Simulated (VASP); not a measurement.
# HfO2: structure and properties in VASP, part 4 of 5

What structure does HfO2 take at this level, and what are its properties? The start is a computed cell from the Materials Project.

VASP 6.6.1; PBE; plane waves and PAW (Hf_pv, O).

So far, gap on the k-mesh (eV): step 2 (relaxing cell and atoms (PBE)) 4.68; step 6 (density of states (PBE)) 4.68; step 7 (volume scan with PBE, volume scale 0.94) 4.90.

**8. Volume scan with PBE, volume scale 0.96**

Input file INCAR:

```
SYSTEM = HfO2
PREC = Accurate
ENCUT = 520
EDIFF = 1E-06
NELM = 100
ISMEAR = 0
SIGMA = 0.05
LREAL = .FALSE.
ALGO = Normal
GGA = PE
NBANDS = 28
LASPH = .TRUE.
LORBIT = 11
LWAVE = .FALSE.
LCHARG = .FALSE.
KPAR = 4
ISIF = 2
```

Input file POSCAR:

```
HfO2
1.0
    3.5408723513      0.0000000000      0.0000000000
    0.0000000000      3.5408723513      0.0000000000
    0.0000000000      0.0000000000      5.1589160003
Hf O
2 4
Direct
    0.5000000000      0.5000000000      0.5000000000
    0.0000000000      0.0000000000      0.0000000000
    0.0000000000      0.5000000000      0.6948618607
    0.5000000000      0.0000000000      0.8051381393
    0.5000000000      0.0000000000      0.3051381393
    0.0000000000      0.5000000000      0.1948618607
```

Input file KPOINTS:

```
Automatic mesh
0
Gamma
6 6 4
0 0 0
```

PAW data sets: Hf_pv and O (PBE family, release 64).

The run is started by

```sh
$ mpirun -np 4 vasp_std
```

Output:

```text
[... set-up lines as in an earlier step ...]
 entering main loop
       N       E                     dE             d eps       ncg     rms          rms(c)
DAV:   1     0.255493239883E+03    0.25549E+03   -0.25563E+04  1680   0.157E+03
DAV:   2    -0.579545632687E+02   -0.31345E+03   -0.30473E+03  2096   0.384E+02
DAV:   3    -0.714771081689E+02   -0.13523E+02   -0.13477E+02  2056   0.736E+01
DAV:   4    -0.716059449801E+02   -0.12884E+00   -0.12876E+00  2212   0.796E+00
DAV:   5    -0.716069882792E+02   -0.10433E-02   -0.10432E-02  2120   0.677E-01    0.776E+01
DAV:   6    -0.607600190777E+02    0.10847E+02   -0.57469E+01  1908   0.424E+01    0.639E+01
DAV:   7    -0.606338877890E+02    0.12613E+00   -0.22756E+00  2056   0.103E+01    0.358E+01
DAV:   8    -0.606278274629E+02    0.60603E-02   -0.19126E-01  2064   0.363E+00    0.613E+00
DAV:   9    -0.606132580576E+02    0.14569E-01   -0.62904E-02  1904   0.169E+00    0.259E+00
DAV:  10    -0.606127254129E+02    0.53264E-03   -0.68393E-03  2104   0.556E-01    0.869E-02
DAV:  11    -0.606127831715E+02   -0.57759E-04   -0.44129E-04  2084   0.140E-01    0.124E-01
DAV:  12    -0.606128120414E+02   -0.28870E-04   -0.46261E-05  2088   0.419E-02    0.107E-01
DAV:  13    -0.606128143783E+02   -0.23369E-05   -0.21374E-06  1656   0.105E-02    0.791E-03
DAV:  14    -0.606128147160E+02   -0.33766E-06   -0.31659E-07  1136   0.379E-03
   1 F= -.60612815E+02 E0= -.60612815E+02  d E =-.374798E-18
```

The job ended after 7 s (4 MPI ranks of AMD EPYC 9R45, shared host; peak memory 0.71 GiB).

OUTCAR, selected parts (step 8):

```text
   ENCUT  =  520.0 eV  38.22 Ry    6.18 a.u.   6.58  6.58  9.59*2*pi/ulx,y,z

   NELECT =      44.0000    total number of electrons

 E-fermi :   3.8858

 k-point     1 :       0.0000    0.0000    0.0000
  band No.  band energies     occupation
    ...
     18       2.2721      2.00000
     19       2.8115      2.00000
     20       3.4732      2.00000
     21       3.5094      2.00000
     22       3.5094      2.00000
     23       8.4260      0.00000
     24       8.4391      0.00000
     25       9.7586      0.00000
     26       9.8998      0.00000
     27      10.2995      0.00000
    ...

  Total        4.5333105      4.5333105      3.9070406      0.0000000      0.0000000     -0.0000000
  in kB      112.2915431    112.2915431     96.7786381      0.0000000      0.0000000     -0.0000000
  external PRESSURE =     107.1205747 kB  Pullay stress =       0.0000000 kB

 POSITION                                       TOTAL-FORCE (eV/Angst)
 -----------------------------------------------------------------------------------
      1.77044      1.77044      2.57946        -0.000000      0.000000      0.000000
      0.00000      0.00000      0.00000         0.000000     -0.000000      0.000000
      0.00000      1.77044      3.58473        -0.000000      0.000000      0.242812
      1.77044      0.00000      4.15364         0.000000     -0.000000     -0.242812
      1.77044      0.00000      1.57418         0.000000     -0.000000     -0.242812
      0.00000      1.77044      1.00528        -0.000000     -0.000000      0.242812
 -----------------------------------------------------------------------------------
    total drift:                                0.000000      0.000000      0.000000

  FREE ENERGIE OF THE ION-ELECTRON SYSTEM (eV)
  ---------------------------------------------------
  free  energy   TOTEN  =       -60.6128147160 eV

  energy  without entropy=      -60.6128147160  energy(sigma->0) =      -60.61281472

[... 5 parts as in an earlier step ...]

[... 11 further parts left out ...]
```

This step gave:

- free energy (TOTEN): -60.6128 eV
- Fermi energy: 3.886 eV
- pressure: 10.71 GPa
- valence top at k: 0, 0, 0.5
- gap on the k-mesh: 4.837 eV
- least direct gap on the k-mesh: 4.917 eV

Force by atom:

```tsv
atom	x (eV/Å)	y (eV/Å)	z (eV/Å)	size
Hf1	0.000	0.000	0.000	0.000
Hf2	0.000	0.000	0.000	0.000
O3	0.000	0.000	0.243	0.243
O4	0.000	0.000	-0.243	0.243
O5	0.000	0.000	-0.243	0.243
O6	0.000	0.000	0.243	0.243
```

The pressure falls from 17.04 to 10.71 GPa.

The run ends at a pressure of 10.71 GPa, with forces up to 0.24 eV/Å.

**9. Volume scan with PBE, volume scale 0.98**

INCAR is that of step 8.

Edit POSCAR of step 8 so:

```diff
@@ -2,5 +2,5 @@
 1.0
-    3.5408723513      0.0000000000      0.0000000000
-    0.0000000000      3.5408723513      0.0000000000
-    0.0000000000      0.0000000000      5.1589160003
+    3.5652929323      0.0000000000      0.0000000000
+    0.0000000000      3.5652929323      0.0000000000
+    0.0000000000      0.0000000000      5.1944958556
 Hf O
```

KPOINTS is that of step 8.

The run is started by

```sh
$ mpirun -np 4 vasp_std
```

Output:

```text
[... set-up lines as in an earlier step ...]
 entering main loop
       N       E                     dE             d eps       ncg     rms          rms(c)
DAV:   1     0.254014941921E+03    0.25401E+03   -0.25701E+04  1680   0.158E+03
DAV:   2    -0.585930898391E+02   -0.31261E+03   -0.30368E+03  2172   0.380E+02
DAV:   3    -0.716295237995E+02   -0.13036E+02   -0.13003E+02  2016   0.730E+01
DAV:   4    -0.717494149131E+02   -0.11989E+00   -0.11982E+00  2252   0.776E+00
[...]
DAV:  12    -0.606805918222E+02   -0.29758E-04   -0.53091E-05  2100   0.442E-02    0.125E-01
DAV:  13    -0.606805940754E+02   -0.22533E-05   -0.30836E-06  1916   0.122E-02    0.291E-03
DAV:  14    -0.606805945124E+02   -0.43694E-06   -0.34080E-07  1156   0.385E-03
   1 F= -.60680595E+02 E0= -.60680595E+02  d E =-.147629E-17
```

Run time: 7 s. Hardware: 4 MPI ranks; peak memory 0.71 GiB.

From OUTCAR (step 9):

```text
  Total        2.1664898      2.1664898      1.8661035      0.0000000      0.0000000      0.0000000
  in kB       52.5694456     52.5694456     45.2806306      0.0000000      0.0000000      0.0000000
  external PRESSURE =      50.1398406 kB  Pullay stress =       0.0000000 kB

 POSITION                                       TOTAL-FORCE (eV/Angst)
 -----------------------------------------------------------------------------------
      1.78265      1.78265      2.59725         0.000000     -0.000000      0.000000
      0.00000      0.00000      0.00000        -0.000000     -0.000000      0.000000
      0.00000      1.78265      3.60946        -0.000000      0.000000      0.115165
      1.78265      0.00000      4.18229         0.000000     -0.000000     -0.115165
      1.78265      0.00000      1.58504        -0.000000     -0.000000     -0.115165
      0.00000      1.78265      1.01221         0.000000     -0.000000      0.115165
 -----------------------------------------------------------------------------------
    total drift:                                0.000000      0.000000      0.000000

  FREE ENERGIE OF THE ION-ELECTRON SYSTEM (eV)
  ---------------------------------------------------
  free  energy   TOTEN  =       -60.6805945124 eV

  energy  without entropy=      -60.6805945124  energy(sigma->0) =      -60.68059451

[... 1 part as in an earlier step ...]

[... 2 further parts left out ...]
[key lines of the parts left out:]
E-fermi :   3.7237
```

The pressure falls from 10.71 to 5.01 GPa.

The run ends at a pressure of 5.01 GPa, with forces up to 0.12 eV/Å.

**10. Volume scan with PBE, volume scale 1**

INCAR is that of step 9.

Edit POSCAR of step 9 so:

```diff
@@ -2,5 +2,5 @@
 1.0
-    3.5652929323      0.0000000000      0.0000000000
-    0.0000000000      3.5652929323      0.0000000000
-    0.0000000000      0.0000000000      5.1944958556
+    3.5893834802      0.0000000000      0.0000000000
+    0.0000000000      3.5893834802      0.0000000000
+    0.0000000000      0.0000000000      5.2295948653
 Hf O
```

KPOINTS is that of step 9.

The run is started by

```sh
$ mpirun -np 4 vasp_std
```

Output:

```text
[... set-up lines as in an earlier step ...]
 entering main loop
       N       E                     dE             d eps       ncg     rms          rms(c)
[... 14 cycles as in an earlier step ...]
   1 F= -.60702728E+02 E0= -.60702728E+02  d E =-.862103E-17
```

Run time: 7 s. Hardware: 4 MPI ranks; peak memory 0.71 GiB; 26 s of CPU time.

From OUTCAR (step 10):

```text
[... 6 parts as in an earlier step ...]

[... 1 further part left out ...]
[key lines of the parts left out:]
E-fermi :   3.5679
```

The pressure falls from 5.01 to -0.12 GPa, so it vanishes between these two volumes.

**11. Volume scan with PBE, volume scale 1.02**

INCAR is that of step 10.

Edit POSCAR of step 10 so:

```diff
@@ -2,5 +2,5 @@
 1.0
-    3.5893834802      0.0000000000      0.0000000000
-    0.0000000000      3.5893834802      0.0000000000
-    0.0000000000      0.0000000000      5.2295948653
+    3.6131549245      0.0000000000      0.0000000000
+    0.0000000000      3.6131549245      0.0000000000
+    0.0000000000      0.0000000000      5.2642289532
 Hf O
```

KPOINTS is that of step 10.

The run is started by

```sh
$ mpirun -np 4 vasp_std
```

Output:

```text
[... set-up lines as in an earlier step ...]
 entering main loop
       N       E                     dE             d eps       ncg     rms          rms(c)
DAV:   1     0.253944801672E+03    0.25394E+03   -0.25311E+04  1680   0.156E+03
DAV:   2    -0.581237425099E+02   -0.31207E+03   -0.30366E+03  2148   0.380E+02
DAV:   3    -0.717839589195E+02   -0.13660E+02   -0.13622E+02  1980   0.743E+01
DAV:   4    -0.719225505295E+02   -0.13859E+00   -0.13850E+00  2272   0.828E+00
[...]
DAV:  12    -0.606838621327E+02   -0.31412E-04   -0.65288E-05  2108   0.478E-02    0.142E-01
DAV:  13    -0.606838642876E+02   -0.21549E-05   -0.44894E-06  2004   0.143E-02    0.116E-02
DAV:  14    -0.606838648578E+02   -0.57022E-06   -0.45696E-07  1160   0.453E-03
   1 F= -.60683865E+02 E0= -.60683865E+02  d E =-.441518E-16
```

Run time: 7 s. Hardware: 4 MPI ranks; peak memory 0.7 GiB; 26 s of CPU time.

Parts of OUTCAR (step 11):

```text
  Total       -2.1312924     -2.1312924     -1.8332408      0.0000000      0.0000000      0.0000000
  in kB      -49.6873320    -49.6873320    -42.7387847      0.0000000      0.0000000      0.0000000
  external PRESSURE =     -47.3711496 kB  Pullay stress =       0.0000000 kB

 POSITION                                       TOTAL-FORCE (eV/Angst)
 -----------------------------------------------------------------------------------
      1.80658      1.80658      2.63211         0.000000      0.000000      0.000000
      0.00000      0.00000      0.00000        -0.000000     -0.000000      0.000000
      0.00000      1.80658      3.65791        -0.000000     -0.000000     -0.113016
      1.80658      0.00000      4.23843         0.000000     -0.000000      0.113016
      1.80658      0.00000      1.60632         0.000000     -0.000000      0.113016
      0.00000      1.80658      1.02580        -0.000000     -0.000000     -0.113016
 -----------------------------------------------------------------------------------
    total drift:                                0.000000      0.000000      0.000000

  FREE ENERGIE OF THE ION-ELECTRON SYSTEM (eV)
  ---------------------------------------------------
  free  energy   TOTEN  =       -60.6838648578 eV

  energy  without entropy=      -60.6838648578  energy(sigma->0) =      -60.68386486

[... 1 part as in an earlier step ...]

[... 2 further parts left out ...]
[key lines of the parts left out:]
E-fermi :   3.4178
```

The pressure falls from -0.12 to -4.74 GPa.

The run ends at a pressure of -4.74 GPa, with forces up to 0.11 eV/Å.

**12. Volume scan with PBE, volume scale 1.04**

INCAR is that of step 11.

Edit POSCAR of step 11 so:

```diff
@@ -2,5 +2,5 @@
 1.0
-    3.6131549245      0.0000000000      0.0000000000
-    0.0000000000      3.6131549245      0.0000000000
-    0.0000000000      0.0000000000      5.2642289532
+    3.6366176269      0.0000000000      0.0000000000
+    0.0000000000      3.6366176269      0.0000000000
+    0.0000000000      0.0000000000      5.2984132159
 Hf O
```

KPOINTS is that of step 11.

The run is started by

```sh
$ mpirun -np 4 vasp_std
```

Output:

```text
[... set-up lines as in an earlier step ...]
 entering main loop
       N       E                     dE             d eps       ncg     rms          rms(c)
DAV:   1     0.250621294014E+03    0.25062E+03   -0.25132E+04  1680   0.155E+03
DAV:   2    -0.586644395148E+02   -0.30929E+03   -0.30206E+03  2148   0.379E+02
DAV:   3    -0.718221888837E+02   -0.13158E+02   -0.13119E+02  2004   0.729E+01
DAV:   4    -0.719601213186E+02   -0.13793E+00   -0.13781E+00  2256   0.816E+00
[...]
DAV:  12    -0.606280629831E+02   -0.31393E-04   -0.70981E-05  2096   0.491E-02    0.131E-01
DAV:  13    -0.606280650894E+02   -0.21063E-05   -0.49407E-06  1976   0.147E-02    0.155E-02
DAV:  14    -0.606280657090E+02   -0.61960E-06   -0.52341E-07  1164   0.483E-03
   1 F= -.60628066E+02 E0= -.60628066E+02  d E =-.143956E-15
```

Elapsed: 7.2 s, on 4 MPI ranks; peak memory 0.71 GiB.

From OUTCAR (step 12):

```text
  Total       -4.0819559     -4.0819559     -3.5085663      0.0000000      0.0000000      0.0000000
  in kB      -93.3335511    -93.3335511    -80.2230491      0.0000000      0.0000000      0.0000000
  external PRESSURE =     -88.9633838 kB  Pullay stress =       0.0000000 kB

 POSITION                                       TOTAL-FORCE (eV/Angst)
 -----------------------------------------------------------------------------------
      1.81831      1.81831      2.64921         0.000000      0.000000      0.000000
      0.00000      0.00000      0.00000         0.000000      0.000000      0.000000
      0.00000      1.81831      3.68167        -0.000000      0.000000     -0.214829
      1.81831      0.00000      4.26595         0.000000     -0.000000      0.214829
      1.81831      0.00000      1.61675         0.000000      0.000000      0.214829
      0.00000      1.81831      1.03246         0.000000      0.000000     -0.214829
 -----------------------------------------------------------------------------------
    total drift:                                0.000000      0.000000      0.000000

  FREE ENERGIE OF THE ION-ELECTRON SYSTEM (eV)
  ---------------------------------------------------
  free  energy   TOTEN  =       -60.6280657090 eV

  energy  without entropy=      -60.6280657090  energy(sigma->0) =      -60.62806571

[... 1 part as in an earlier step ...]

[... 2 further parts left out ...]
[key lines of the parts left out:]
E-fermi :   3.2744
```

The pressure falls from -4.74 to -8.90 GPa.

The run ends at a pressure of -8.90 GPa, with forces up to 0.21 eV/Å.

**13. Volume scan with PBE, volume scale 1.06**

A prediction first. A parabola through the 6 pressures of evenly scaled cells so far, P = -0.13 -244.2 t +536 t² GPa with t = ln(V/V₁) and V₁ the volume at scale 1, gives -12.54 GPa at t = +0.0583.

INCAR is that of step 12.

Edit POSCAR of step 12 so:

```diff
@@ -2,5 +2,5 @@
 1.0
-    3.6366176269      0.0000000000      0.0000000000
-    0.0000000000      3.6366176269      0.0000000000
-    0.0000000000      0.0000000000      5.2984132159
+    3.6597814210      0.0000000000      0.0000000000
+    0.0000000000      3.6597814210      0.0000000000
+    0.0000000000      0.0000000000      5.3321619807
 Hf O
```

KPOINTS is that of step 12.

The run is started by

```sh
$ mpirun -np 4 vasp_std
```

Output:

```text
[... set-up lines as in an earlier step ...]
 entering main loop
       N       E                     dE             d eps       ncg     rms          rms(c)
DAV:   1     0.257312331639E+03    0.25731E+03   -0.25184E+04  1680   0.155E+03
DAV:   2    -0.576290195138E+02   -0.31494E+03   -0.30509E+03  2164   0.377E+02
DAV:   3    -0.718118195440E+02   -0.14183E+02   -0.14142E+02  2004   0.751E+01
DAV:   4    -0.719692666916E+02   -0.15745E+00   -0.15732E+00  2280   0.875E+00
[...]
DAV:  12    -0.605388849939E+02   -0.32428E-04   -0.75334E-05  2124   0.501E-02    0.125E-01
DAV:  13    -0.605388872243E+02   -0.22304E-05   -0.53093E-06  1976   0.150E-02    0.180E-02
DAV:  14    -0.605388879020E+02   -0.67774E-06   -0.61477E-07  1180   0.516E-03
   1 F= -.60538888E+02 E0= -.60538888E+02  d E =-.310989E-15
```

It took 7.4 s on 4 MPI ranks; peak memory 0.71 GiB; 28 s of CPU time.

Parts of OUTCAR (step 13):

```text
  Total       -5.9136368     -5.9136368     -5.0787578      0.0000000      0.0000000      0.0000000
  in kB     -132.6635460   -132.6635460   -113.9342909      0.0000000      0.0000000      0.0000000
  external PRESSURE =    -126.4204610 kB  Pullay stress =       0.0000000 kB

 POSITION                                       TOTAL-FORCE (eV/Angst)
 -----------------------------------------------------------------------------------
      1.82989      1.82989      2.66608        -0.000000      0.000000     -0.000000
      0.00000      0.00000      0.00000         0.000000      0.000000     -0.000000
      0.00000      1.82989      3.70512         0.000000      0.000000     -0.309290
      1.82989      0.00000      4.29313         0.000000      0.000000      0.309290
      1.82989      0.00000      1.62705         0.000000      0.000000      0.309290
      0.00000      1.82989      1.03904        -0.000000      0.000000     -0.309290
 -----------------------------------------------------------------------------------
    total drift:                                0.000000      0.000000      0.000000

  FREE ENERGIE OF THE ION-ELECTRON SYSTEM (eV)
  ---------------------------------------------------
  free  energy   TOTEN  =       -60.5388879020 eV

  energy  without entropy=      -60.5388879020  energy(sigma->0) =      -60.53888790

[... 1 part as in an earlier step ...]

[... 2 further parts left out ...]
[key lines of the parts left out:]
E-fermi :   3.1375
```

The pressure falls from -8.90 to -12.64 GPa. The parabola predicted -12.54 GPa, +0.10 GPa off.

**14. Comparing the runs**

Times are for 4 MPI ranks of AMD EPYC 9R45, shared host. Results by setting:

```tsv
no.	volume scale	energy above the lowest point (meV/atom)	pressure (GPa)	gap on the k-mesh (eV)	time	memory (GiB)
1	0.94	34.7	17.04	4.903	7 s	0.7
2	0.96	14.99	10.71	4.837	7 s	0.71
3	0.98	3.69	5.014	4.762	7 s	0.71
4	1	0	-0.1177	4.681	7 s	0.71
5	1.02	3.14	-4.737	4.599	7 s	0.7
6	1.04	12.44	-8.896	4.519	7.2 s	0.71
7	1.06	27.31	-12.64	4.441	7.4 s	0.71
```

**15. Fit for PBE**

This step: Birch-Murnaghan fit, PBE; plane waves and PAW (VASP 6.6.1).

Derived from the runs above.

This step gave:

| Quantity | Value |
| --- | --- |
| pressure derivative of the bulk modulus | 4.210 |
| r.m.s. error of the fit | 3.15e-6 eV/atom |
| minimum inside the sampled range | yes |
| bulk modulus | 243.2 GPa |
| equilibrium volume of the fit | 11.23 Å³/atom |

Energy above the fitted minimum against volume:

```tsv
volume (Å³/atom)	energy above the fitted minimum (eV/atom)
10.556	0.0347
10.780	0.0150
11.005	0.00369
11.229	3.0e-6
11.454	0.00315
11.679	0.0124
11.903	0.0273
```

The fitted volume lies +0.05 % from the relaxed one. The atoms bear forces along the scan, since they were held; freeing them would lower the modulus.

[end of part 4 of 5]

[Lines on the potential files, build, host, timing and source positions are cut from VASP's logs without a mark.]

[Logs are printed without paths, hosts, clocks, repeated set-up lines and the standing remarks that a program may print on its own settings, such as how far it seeks lower states.]

[Hosts, paths, dates, database ids (printed as entryN), source tags and the programs' standing remarks are cut or masked in the printed files.]

[A measured line is paired with the nearest computed mode of its activity, which favours agreement.]

[In band tables of VASP the shares of atoms and orbitals are scaled to a sum of 1 inside the atoms' spheres.]
